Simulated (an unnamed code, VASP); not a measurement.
# AlGa35N36 in two plane-wave programs

Wanted: the spread between two codes on one cell, functional and k mesh. The structure shown is the end of the VASP relaxation below.

Program: the unnamed code. Level of theory: plane waves, with VASP 6.6.1 beside it; single point at PBEsol. Results are calculated unless marked as measured.

## Step 1: Set-up

The cell holds 72 atoms: 1 Al, 35 Ga and 36 N. Cell: a = 9.652 Å, b = 9.652 Å, c = 10.473 Å, α = 90.0°, β = 90.0°, γ = 120.0°. It derives from GaN. Nearest the centre at fractional (0.222, 0.111, 0.250): Al1 at 0.00 Å, N59 at 1.90 Å, N61 at 1.90 Å, N55 at 1.91 Å, N37 at 1.91 Å, Ga26 at 3.19 Å, Ga24 at 3.19 Å, Ga20 at 3.19 Å.

Structure file:

```
Al Ga N
1.0
     9.65193    0.00000    0.00000
    -4.82597    8.35882    0.00000
     0.00000    0.00000   10.47260
Al Ga N
1 35 36
Direct
  0.22222 0.11141 0.24959
  0.22215 0.11134 0.74974
  0.22234 0.44374 0.24963
  0.22205 0.44411 0.74949
  0.22216 0.77890 0.24958
  0.22204 0.77815 0.74958
  0.55454 0.11120 0.24967
  0.55498 0.11111 0.74967
  0.55494 0.44358 0.24956
  0.55538 0.44393 0.74963
  0.55553 0.77768 0.24957
  0.55545 0.77768 0.74955
  0.88974 0.11148 0.24958
  0.88921 0.11127 0.74969
  0.88912 0.44454 0.24965
  0.88897 0.44454 0.74955
  0.88999 0.77895 0.24957
  0.88921 0.77805 0.74973
  0.11148 0.22203 0.49846
  0.11112 0.22179 0.00129
  0.11136 0.55606 0.49938
  0.11098 0.55544 0.99942
  0.11186 0.89053 0.49865
  0.11100 0.88943 0.00130
  0.44330 0.22192 0.49845
  0.44336 0.22163 0.00137
  0.44456 0.55544 0.49957
  0.44424 0.55518 0.99952
  0.44455 0.88886 0.49927
  0.44383 0.88863 0.99977
  0.77732 0.22213 0.49986
  0.77732 0.22205 0.99962
  0.77814 0.55587 0.49948
  0.77753 0.55531 0.99977
  0.77799 0.88917 0.49952
  0.77725 0.88865 0.99978
  0.22219 0.11150 0.43183
  0.22182 0.11097 0.93799
  0.22234 0.44474 0.43799
  0.22177 0.44370 0.93832
  0.22227 0.77826 0.43787
  0.22142 0.77801 0.93843
  0.55533 0.11117 0.43806
  0.55478 0.11117 0.93855
  0.55585 0.44461 0.43795
  0.55508 0.44352 0.93849
  0.55572 0.77765 0.43803
  0.55505 0.77754 0.93803
  0.88877 0.11138 0.43801
  0.88912 0.11122 0.93861
  0.88899 0.44439 0.43810
  0.88869 0.44431 0.93806
  0.88923 0.77815 0.43796
  0.88910 0.77787 0.93867
  0.11446 0.21909 0.19061
  0.11120 0.22215 0.68707
  0.11153 0.55591 0.18811
  0.11134 0.55586 0.68808
  0.11464 0.89598 0.19057
  0.11128 0.88952 0.68726
  0.43767 0.21892 0.19057
  0.44389 0.22200 0.68713
  0.44460 0.55548 0.18796
  0.44446 0.55531 0.68818
  0.44447 0.88895 0.18815
  0.44438 0.88891 0.68800
  0.77747 0.22219 0.18822
  0.77745 0.22201 0.68841
  0.77802 0.55588 0.18836
  0.77779 0.55573 0.68818
  0.77782 0.88914 0.18816
  0.77787 0.88896 0.68821
```

## Step 2: VASP: relaxation, PBEsol

This run makes the geometry at which the two programs are then compared.

Lines of VASP's logs that name or quote its potential files are left out.

File INCAR:

```
SYSTEM = AlGa35N36
PREC = Normal
ENCUT = 400
EDIFF = 1E-05
NELM = 120
ISMEAR = 0
SIGMA = 0.05
LREAL = Auto
ALGO = Fast
GGA = PS
NBANDS = 200
LORBIT = 11
LWAVE = True
LCHARG = .TRUE.
NCORE = 8
IBRION = 2
NSW = 50
ISIF = 2
EDIFFG = -0.03
POTIM = 0.4
MAXMIX = 40
ISYM = 0
```

File POSCAR:

```
AlGa35N36
1.0
    9.6519319482      0.0000000000      0.0000000000
   -4.8259659741      8.3588182626      0.0000000000
    0.0000000000      0.0000000000     10.4725957030
Al Ga N
1 35 36
Direct
    0.2223759500      0.1106369800      0.2514216500
    0.2222222200      0.1111111100      0.7495870800
    0.2279748500      0.4478435400      0.2475711500
    0.2222222200      0.4444444400      0.7495870800
    0.2146029700      0.7769925300      0.2460180200
    0.2222222200      0.7777777800      0.7495870800
    0.5587057800      0.1148527200      0.2492188800
    0.5555555600      0.1111111100      0.7495870800
    0.5585324200      0.4447818600      0.2474572400
    0.5555555600      0.4444444400      0.7495870800
    0.5555555600      0.7777777800      0.2495870800
    0.5555555600      0.7777777800      0.7495870800
    0.8866240700      0.1106459200      0.2518328700
    0.8888888900      0.1111111100      0.7495870800
    0.8888888900      0.4444444400      0.2495870800
    0.8888888900      0.4444444400      0.7495870800
    0.8968486700      0.7824977200      0.2506108400
    0.8888888900      0.7777777800      0.7495870800
    0.1078157000      0.2236403200      0.5008184800
    0.1111496300      0.2179723900      0.9976915500
    0.1111111100      0.5555555600      0.4995870800
    0.1111111100      0.5555555600      0.9995870800
    0.1184022400      0.8936277000      0.5014013900
    0.1043555600      0.8890756200      0.0015455800
    0.4464561000      0.2200045400      0.5048064500
    0.4391531800      0.2198479800      0.0022656400
    0.4444444400      0.5555555600      0.4995870800
    0.4444444400      0.5555555600      0.9995870800
    0.4444444400      0.8888888900      0.4995870800
    0.4444444400      0.8888888900      0.9995870800
    0.7777777800      0.2222222200      0.4995870800
    0.7777777800      0.2222222200      0.9995870800
    0.7777777800      0.5555555600      0.4995870800
    0.7777777800      0.5555555600      0.9995870800
    0.7777777800      0.8888888900      0.4995870800
    0.7777777800      0.8888888900      0.9995870800
    0.2159217100      0.1124978000      0.4362467400
    0.2224260400      0.1108394200      0.9384919000
    0.2222222200      0.4444444400      0.4379129200
    0.2222222200      0.4444444400      0.9379129200
    0.2222222200      0.7777777800      0.4379129200
    0.2222222200      0.7777777800      0.9379129200
    0.5555555600      0.1111111100      0.4379129200
    0.5555555600      0.1111111100      0.9379129200
    0.5555555600      0.4444444400      0.4379129200
    0.5555555600      0.4444444400      0.9379129200
    0.5555555600      0.7777777800      0.4379129200
    0.5555555600      0.7777777800      0.9379129200
    0.8888888900      0.1111111100      0.4379129200
    0.8888888900      0.1111111100      0.9379129200
    0.8888888900      0.4444444400      0.4379129200
    0.8888888900      0.4444444400      0.9379129200
    0.8888888900      0.7777777800      0.4379129200
    0.8888888900      0.7777777800      0.9379129200
    0.1090399600      0.2213746600      0.1931164300
    0.1111111100      0.2222222200      0.6879129200
    0.1111111100      0.5555555600      0.1879129200
    0.1111111100      0.5555555600      0.6879129200
    0.1127439000      0.8883426600      0.1836907900
    0.1111111100      0.8888888900      0.6879129200
    0.4419373300      0.2184793700      0.1896692800
    0.4444444400      0.2222222200      0.6879129200
    0.4444444400      0.5555555600      0.1879129200
    0.4444444400      0.5555555600      0.6879129200
    0.4444444400      0.8888888900      0.1879129200
    0.4444444400      0.8888888900      0.6879129200
    0.7777777800      0.2222222200      0.1879129200
    0.7777777800      0.2222222200      0.6879129200
    0.7777777800      0.5555555600      0.1879129200
    0.7777777800      0.5555555600      0.6879129200
    0.7777777800      0.8888888900      0.1879129200
    0.7777777800      0.8888888900      0.6879129200
```

File KPOINTS:

```
Automatic mesh
0
Gamma
2 2 1
0 0 0
```

PAW data sets: Al, Ga and N (PBE family, release 64).

On the command line:

```sh
mpirun -np 8 vasp_std
```

Numbers of over 12 decimals in the logs are rounded to 6 here.

The log of the run:

```text
[banner, memory and clock lines left out]
running    8 mpi-ranks, on    1 nodes
[...]
|                                                                             |
|           W    W    AA    RRRRR   N    N  II  N    N   GGGG   !!!           |
|           W    W   A  A   R    R  NN   N  II  NN   N  G    G  !!!           |
|           W    W  A    A  R    R  N N  N  II  N N  N  G       !!!           |
|           W WW W  AAAAAA  RRRRR   N  N N  II  N  N N  G  GGG   !            |
|           WW  WW  A    A  R   R   N   NN  II  N   NN  G    G                |
|           W    W  A    A  R    R  N    N  II  N    N   GGGG   !!!           |
|                                                                             |
|     For optimal performance we recommend to set                             |
|       NCORE = 2 up to number-of-cores-per-socket                            |
|     NCORE specifies how many cores store one orbital (NPAR=cpu/NCORE).      |
|     This setting can greatly improve the performance of VASP for DFT.       |
[...]
RMM:  14    -0.472412284198E+03    0.22711E-04   -0.35966E-04  1631   0.359E-02    0.113E-02
RMM:  15    -0.472412292330E+03   -0.81318E-05   -0.10261E-04  1500   0.166E-02    0.766E-03
RMM:  16    -0.472412293630E+03   -0.12997E-05   -0.16841E-05  1103   0.700E-03
   1 F= -.47241229E+03 E0= -.47241229E+03  d E =-.472412E+03
[... from here on, the cycles between the ionic steps are left out ...]
   2 F= -.47291796E+03 E0= -.47291796E+03  d E =-.505667E+00
   3 F= -.47292112E+03 E0= -.47292112E+03  d E =-.508826E+00
   4 F= -.47297351E+03 E0= -.47297351E+03  d E =-.523931E-01
   5 F= -.47297403E+03 E0= -.47297403E+03  d E =-.529113E-01
   6 F= -.47298781E+03 E0= -.47298781E+03  d E =-.137766E-01
   7 F= -.47298967E+03 E0= -.47298967E+03  d E =-.156378E-01
   8 F= -.47299424E+03 E0= -.47299424E+03  d E =-.457593E-02
   9 F= -.47299482E+03 E0= -.47299482E+03  d E =-.515497E-02
  10 F= -.47299672E+03 E0= -.47299672E+03  d E =-.189726E-02
  11 F= -.47299674E+03 E0= -.47299674E+03  d E =-.191772E-02
  12 F= -.47299748E+03 E0= -.47299748E+03  d E =-.743262E-03
 trial-energy change:   -0.000743  1 .order   -0.000746   -0.001293   -0.000200
 step:   1.4726(harm=  1.4726)  dis= 0.00254  next Energy=  -472.997506 (dE=-0.764E-03)
 reached required accuracy - stopping structural energy minimisation
 writing wavefunctions
```

Hardware: 8 MPI ranks of Intel Xeon Platinum 8259CL at 2.50GHz (Skylake/Cascade Lake), shared host.

Parts of OUTCAR (step 2):

```text
  FREE ENERGIE OF THE ION-ELECTRON SYSTEM (eV)
  ---------------------------------------------------
  free  energy   TOTEN  =      -472.9974847826 eV

  energy  without entropy=     -472.9974847826  energy(sigma->0) =     -472.99748478

 reached required accuracy - stopping structural energy minimisation
```

The gap is read on the k-mesh alone, so it is an upper bound where the band edges lie off the mesh. The PAW data sets were made with PBE, which is usual practice but a small mismatch for other functionals. The data set Ga keeps the semicore shell frozen, which is cheaper and a little less accurate.

(Continued in part 2 of 2.)

[Lines on the potential files, build, host, timing and source positions are cut from VASP's logs without a mark.]

[Logs are printed without paths, hosts, clocks, repeated set-up lines and the standing remarks that a program may print on its own settings, such as how far it seeks lower states.]

[Hosts, paths, dates, database ids (printed as entryN), source tags and the programs' standing remarks are cut or masked in the printed files.]
